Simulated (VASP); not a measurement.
# WS2 (Tungstenite): interstitial Li from one void to a neighbouring one, part 2 of 2

Wanted: the minimum-energy path in WS2 (Tungstenite) for this move: interstitial Li from one void to a neighbouring one. The start is a cell from a database of measured crystal structures.

VASP 6.6.1, plane waves and PAW; the level of theory is named at each step.

So far. Step 4 (Relax the start): The run ended after 10 ionic steps, 0.202 eV below its first step, once the forces on the free atoms met EDIFFG = -0.05. Step 5 (Relax the end): The run ended after 10 ionic steps, 0.194 eV below its first step, once the forces on the free atoms met EDIFFG = -0.05.

The database entry behind the starting cell differs from later determinations by our own check (an axis about 1.4 % long against later determinations), so it need not match the best structure at ambient conditions.

### Step 6. Nudged elastic band

Images on a straight line between the ends relax across the path, while springs keep them spaced along it.

This cell carries charge +1, set by NELECT and balanced by a uniform background.

INCAR reads:

```
SYSTEM = LiW8S16
PREC = Normal
ENCUT = 280
EDIFF = 1E-05
NELM = 120
ISMEAR = 0
SIGMA = 0.05
LREAL = Auto
ALGO = Fast
GGA = PE
NELECT = 144
NBANDS = 90
LASPH = .TRUE.
LWAVE = .FALSE.
LCHARG = .FALSE.
IMAGES = 5
SPRING = -5
IBRION = 3
POTIM = 0.15
NSW = 60
EDIFFG = -0.05
ISYM = 0
ISIF = 0
SMASS = 1
```

POSCAR reads:

```
LiW8S16
1.0
    6.3653693234      0.0000000000      0.0000000000
   -3.1826846616      5.5125715384      0.0000000000
    0.0000000000      0.0000000000     13.8121848871
W S Li
8 16 1
Direct
    0.3338357033      0.1672791629      0.7492389908
    0.3329204732      0.6670268117      0.7505479751
    0.8325029652      0.1675038208      0.7492277254
    0.8324392715      0.6660319438      0.7492345822
    0.1669024894      0.3338430683      0.2505375769
    0.1669716264      0.8324387292      0.2505041633
    0.6664383352      0.3325640546      0.2493178699
    0.6656460446      0.8322118513      0.2505442635
    0.3343083845      0.1668804958      0.3633829638
    0.3330961738      0.6663493488      0.3642418358
    0.8326386694      0.1666267982      0.3633987798
    0.8326165212      0.6647770484      0.3634376219
    0.1657542924      0.3324859523      0.8629784089
    0.1654544010      0.8344590378      0.8630558661
    0.6664220606      0.3337787584      0.8628710481
    0.6677466261      0.8345737106      0.8630225993
    0.3314941814      0.1654220205      0.1367922773
    0.3333328985      0.6663381290      0.1369213463
    0.8337775237      0.1653520438      0.1368579477
    0.8339928142      0.6673584964      0.1367763045
    0.1668537201      0.3347874915      0.6363813309
    0.1667520711      0.8328042032      0.6363654294
    0.6661863194      0.3335157882      0.6354985509
    0.6649324340      0.8329372411      0.6363537377
    0.9988648218      0.0020589396      0.0002146330
```

KPOINTS reads:

```
Automatic mesh
0
Gamma
2 2 1
0 0 0
```

00/POSCAR reads:

```
LiW8S16
1.0
    6.3653693234      0.0000000000      0.0000000000
   -3.1826846616      5.5125715384      0.0000000000
    0.0000000000      0.0000000000     13.8121848871
W S Li
8 16 1
Direct
    0.3338357033      0.1672791629      0.7492389908
    0.3329204732      0.6670268117      0.7505479751
    0.8325029652      0.1675038208      0.7492277254
    0.8324392715      0.6660319438      0.7492345822
    0.1669024894      0.3338430683      0.2505375769
    0.1669716264      0.8324387292      0.2505041633
    0.6664383352      0.3325640546      0.2493178699
    0.6656460446      0.8322118513      0.2505442635
    0.3343083845      0.1668804958      0.3633829638
    0.3330961738      0.6663493488      0.3642418358
    0.8326386694      0.1666267982      0.3633987798
    0.8326165212      0.6647770484      0.3634376219
    0.1657542924      0.3324859523      0.8629784089
    0.1654544010      0.8344590378      0.8630558661
    0.6664220606      0.3337787584      0.8628710481
    0.6677466261      0.8345737106      0.8630225993
    0.3314941814      0.1654220205      0.1367922773
    0.3333328985      0.6663381290      0.1369213463
    0.8337775237      0.1653520438      0.1368579477
    0.8339928142      0.6673584964      0.1367763045
    0.1668537201      0.3347874915      0.6363813309
    0.1667520711      0.8328042032      0.6363654294
    0.6661863194      0.3335157882      0.6354985509
    0.6649324340      0.8329372411      0.6363537377
    0.9988648218      0.0020589396      0.0002146330
```

01/POSCAR reads:

```
LiW8S16
1.0
    6.3653693234      0.0000000000      0.0000000000
   -3.1826846616      5.5125715384      0.0000000000
    0.0000000000      0.0000000000     13.8121848871
W S Li
8 16 1
Direct
    0.3338283048      0.1668936064      0.7493632049
    0.3332282381      0.6667412037      0.7502421162
    0.8326087297      0.1668358966      0.7491483814
    0.8325759261      0.6658913415      0.7491486280
    0.1670671965      0.3338693387      0.2504255436
    0.1671742878      0.8329908368      0.2503880645
    0.6664989481      0.3328075002      0.2494058846
    0.6659612001      0.8325602378      0.2502163718
    0.3343482184      0.1671197775      0.3634126296
    0.3334691055      0.6667243567      0.3639806762
    0.8327540712      0.1665721641      0.3632960741
    0.8328081697      0.6654145146      0.3633175574
    0.1658324363      0.3324235132      0.8629006782
    0.1656239470      0.8337666177      0.8629497741
    0.6667843622      0.3335079123      0.8628020258
    0.6676224754      0.8340073864      0.8629293642
    0.3319876664      0.1658647130      0.1366960176
    0.3332447278      0.6664558958      0.1367908839
    0.8339484637      0.1659490720      0.1367216342
    0.8341871297      0.6672996379      0.1366561808
    0.1669598722      0.3341360810      0.6362986689
    0.1669197647      0.8328127586      0.6362840570
    0.6661534614      0.3330464076      0.6355621391
    0.6652859160      0.8326407966      0.6361318266
    0.9992843724      0.0851602563     -0.0000226777
```

02/POSCAR reads:

```
LiW8S16
1.0
    6.3653693234      0.0000000000      0.0000000000
   -3.1826846616      5.5125715384      0.0000000000
    0.0000000000      0.0000000000     13.8121848871
W S Li
8 16 1
Direct
    0.3338209063      0.1665080500      0.7494874190
    0.3335360030      0.6664555956      0.7499362574
    0.8327144942      0.1661679724      0.7490690374
    0.8327125807      0.6657507392      0.7490626737
    0.1672319036      0.3338956092      0.2503135102
    0.1673769491      0.8335429443      0.2502719658
    0.6665595610      0.3330509457      0.2494938992
    0.6662763556      0.8329086243      0.2498884801
    0.3343880522      0.1673590591      0.3634422954
    0.3338420371      0.6670993647      0.3637195165
    0.8328694730      0.1665175300      0.3631933683
    0.8329998181      0.6660519809      0.3631974930
    0.1659105802      0.3323610742      0.8628229475
    0.1657934929      0.8330741977      0.8628436821
    0.6671466638      0.3332370661      0.8627330035
    0.6674983247      0.8334410623      0.8628361290
    0.3324811513      0.1663074055      0.1365997579
    0.3331565571      0.6665736625      0.1366604214
    0.8341194037      0.1665461003      0.1365853208
    0.8343814452      0.6672407795      0.1365360570
    0.1670660244      0.3334846705      0.6362160068
    0.1670874583      0.8328213141      0.6362026845
    0.6661206033      0.3325770270      0.6356257273
    0.6656393980      0.8323443522      0.6359099155
    0.9997039229      0.1682615731     -0.0002599884
```

03/POSCAR reads:

```
LiW8S16
1.0
    6.3653693234      0.0000000000      0.0000000000
   -3.1826846616      5.5125715384      0.0000000000
    0.0000000000      0.0000000000     13.8121848871
W S Li
8 16 1
Direct
    0.3338135078      0.1661224935      0.7496116332
    0.3338437679      0.6661699876      0.7496303985
    0.8328202588      0.1655000482      0.7489896934
    0.8328492353      0.6656101369      0.7489767195
    0.1673966107      0.3339218796      0.2502014768
    0.1675796105      0.8340950519      0.2501558670
    0.6666201738      0.3332943913      0.2495819139
    0.6665915111      0.8332570108      0.2495605884
    0.3344278860      0.1675983408      0.3634719612
    0.3342149688      0.6674743726      0.3634583569
    0.8329848748      0.1664628959      0.3630906626
    0.8331914666      0.6666894471      0.3630774285
    0.1659887240      0.3322986351      0.8627452168
    0.1659630389      0.8323817776      0.8627375900
    0.6675089653      0.3329662200      0.8626639813
    0.6673741740      0.8328747381      0.8627428939
    0.3329746362      0.1667500980      0.1365034982
    0.3330683864      0.6666914293      0.1365299590
    0.8342903437      0.1671431286      0.1364490073
    0.8345757607      0.6671819210      0.1364159333
    0.1671721766      0.3328332600      0.6361333448
    0.1672551519      0.8328298695      0.6361213121
    0.6660877452      0.3321076464      0.6356893155
    0.6659928800      0.8320479078      0.6356880043
    1.0001234734      0.2513628898     -0.0004972991
```

04/POSCAR reads:

```
LiW8S16
1.0
    6.3653693234      0.0000000000      0.0000000000
   -3.1826846616      5.5125715384      0.0000000000
    0.0000000000      0.0000000000     13.8121848871
W S Li
8 16 1
Direct
    0.3338061092      0.1657369370      0.7497358473
    0.3341515327      0.6658843796      0.7493245396
    0.8329260233      0.1648321240      0.7489103494
    0.8329858899      0.6654695346      0.7488907653
    0.1675613178      0.3339481500      0.2500894435
    0.1677822719      0.8346471595      0.2500397682
    0.6666807867      0.3335378369      0.2496699286
    0.6669066666      0.8336053973      0.2492326966
    0.3344677199      0.1678376225      0.3635016270
    0.3345879005      0.6678493805      0.3631971972
    0.8331002766      0.1664082618      0.3629879568
    0.8333831151      0.6673269133      0.3629573640
    0.1660668679      0.3322361960      0.8626674860
    0.1661325849      0.8316893575      0.8626314980
    0.6678712669      0.3326953739      0.8625949590
    0.6672500232      0.8323084139      0.8626496588
    0.3334681212      0.1671927906      0.1364072385
    0.3329802157      0.6668091961      0.1363994966
    0.8344612837      0.1677401568      0.1363126939
    0.8347700763      0.6671230625      0.1362958096
    0.1672783287      0.3321818494      0.6360506828
    0.1674228455      0.8328384249      0.6360399397
    0.6660548872      0.3316382659      0.6357529037
    0.6663463621      0.8317514633      0.6354660932
    1.0005430240      0.3344642065     -0.0007346098
```

05/POSCAR reads:

```
LiW8S16
1.0
    6.3653693234      0.0000000000      0.0000000000
   -3.1826846616      5.5125715384      0.0000000000
    0.0000000000      0.0000000000     13.8121848871
W S Li
8 16 1
Direct
    0.3337987107      0.1653513806      0.7498600614
    0.3344592976      0.6655987715      0.7490186808
    0.8330317878      0.1641641998      0.7488310054
    0.8331225445      0.6653289323      0.7488048110
    0.1677260249      0.3339744205      0.2499774102
    0.1679849332      0.8351992670      0.2499236695
    0.6667413996      0.3337812824      0.2497579432
    0.6672218221      0.8339537838      0.2489048049
    0.3345075538      0.1680769041      0.3635312928
    0.3349608321      0.6682243885      0.3629360376
    0.8332156784      0.1663536277      0.3628852510
    0.8335747635      0.6679643796      0.3628372996
    0.1661450118      0.3321737570      0.8625897553
    0.1663021308      0.8309969375      0.8625254060
    0.6682335685      0.3324245277      0.8625259367
    0.6671258725      0.8317420898      0.8625564236
    0.3339616062      0.1676354831      0.1363109788
    0.3328920450      0.6669269628      0.1362690341
    0.8346322237      0.1683371850      0.1361763804
    0.8349643918      0.6670642041      0.1361756858
    0.1673844808      0.3315304389      0.6359680207
    0.1675905391      0.8328469804      0.6359585672
    0.6660220292      0.3311688853      0.6358164919
    0.6666998441      0.8314550188      0.6352441821
    1.0009625746      0.4175655233     -0.0009719205
```

06/POSCAR reads:

```
LiW8S16
1.0
    6.3653693234      0.0000000000      0.0000000000
   -3.1826846616      5.5125715384      0.0000000000
    0.0000000000      0.0000000000     13.8121848871
W S Li
8 16 1
Direct
    0.3337913122      0.1649658241      0.7499842755
    0.3347670625      0.6653131635      0.7487128219
    0.8331375523      0.1634962756      0.7487516614
    0.8332591991      0.6651883300      0.7487188568
    0.1678907320      0.3340006909      0.2498653768
    0.1681875946      0.8357513746      0.2498075707
    0.6668020125      0.3340247280      0.2498459579
    0.6675369776      0.8343021703      0.2485769132
    0.3345473876      0.1683161858      0.3635609586
    0.3353337638      0.6685993964      0.3626748779
    0.8333310802      0.1662989936      0.3627825453
    0.8337664120      0.6686018458      0.3627172351
    0.1662231557      0.3321113179      0.8625120246
    0.1664716768      0.8303045174      0.8624193140
    0.6685958701      0.3321536816      0.8624569144
    0.6670017218      0.8311757656      0.8624631885
    0.3344550911      0.1680781756      0.1362147191
    0.3328038743      0.6670447296      0.1361385717
    0.8348031637      0.1689342133      0.1360400670
    0.8351587073      0.6670053456      0.1360555621
    0.1674906330      0.3308790284      0.6358853587
    0.1677582327      0.8328555358      0.6358771948
    0.6659891711      0.3306995047      0.6358800801
    0.6670533261      0.8311585744      0.6350222710
    1.0013821251      0.5006668400     -0.0012092312
```

PAW data sets: W, S and Li (PBE family, release 64).

Run with:

```
> mpirun -np 5 vasp_std
```

Wall time 23 min (5 MPI ranks of Intel Xeon Platinum 8259CL at 2.50GHz (Skylake/Cascade Lake), shared host); peak memory 1.1 GiB; 1.8 h of CPU time.

Images along the path:

```
image  path (A)  energy (eV)     Li25: x, y, z (Å)
    0     0.000       0.0000   6.352, 0.011, 0.003
    1     0.556       0.0457  6.098, 0.459, -0.005
    2     1.118       0.1335  5.840, 0.901, -0.007
    3     1.686       0.1939  5.562, 1.385, -0.008
    4     2.254       0.1296  5.287, 1.868, -0.007
    5     2.816       0.0422  5.036, 2.314, -0.008
    6     3.372       0.0007  4.781, 2.760, -0.017
```

This step gave:

- electronic cycles: 244
- path length (all atoms, rigid shifts included): 3.372 Å
- barrier: 0.1939 eV
- barrier in the reverse direction: 0.1932 eV
- barrier from a spline through the images: 0.1940 eV
- reaction energy: 7.38e-4 eV

What the program prints for this run, and its count of cycles, belong to image 1; the force that counts for the threshold is the band's, across the path.

### Step 7. What came out

```json
{"hop": "interstitial Li from one void to a neighbouring one", "barrier": "0.194 eV", "barrier in the reverse direction": "0.193 eV", "barrier from a spline through the images": "0.194 eV", "reaction energy": "7.4e-4 eV", "path length (all atoms, rigid shifts included)": "3.37 Å"}
```

In words: The barrier is 0.19 eV forwards and 0.19 eV backwards. The crystal is layered and no dispersion term is used, so the spacing and binding between its layers, and what hangs on them, are unreliable. With an attempt frequency of 10¹³ per second, taken as a typical value, this barrier gives about 10^10 hops a second at 300 K. Both ends are alike and an image sits at the midpoint, which is the saddle if the path is symmetric. The band met its force threshold after 57 steps. Cell and mesh are small and were not tested. The band started on a straight line, so other routes may lie lower.

[Lines on the potential files, build, host, timing and source positions are cut from VASP's logs without a mark.]

[Logs are printed without paths, hosts, clocks, repeated set-up lines and the standing remarks that a program may print on its own settings, such as how far it seeks lower states.]

[Hosts, paths, dates, database ids (printed as entryN), source tags and the programs' standing remarks are cut or masked in the printed files.]

[Runs that stopped without an error message from VASP are left out.]
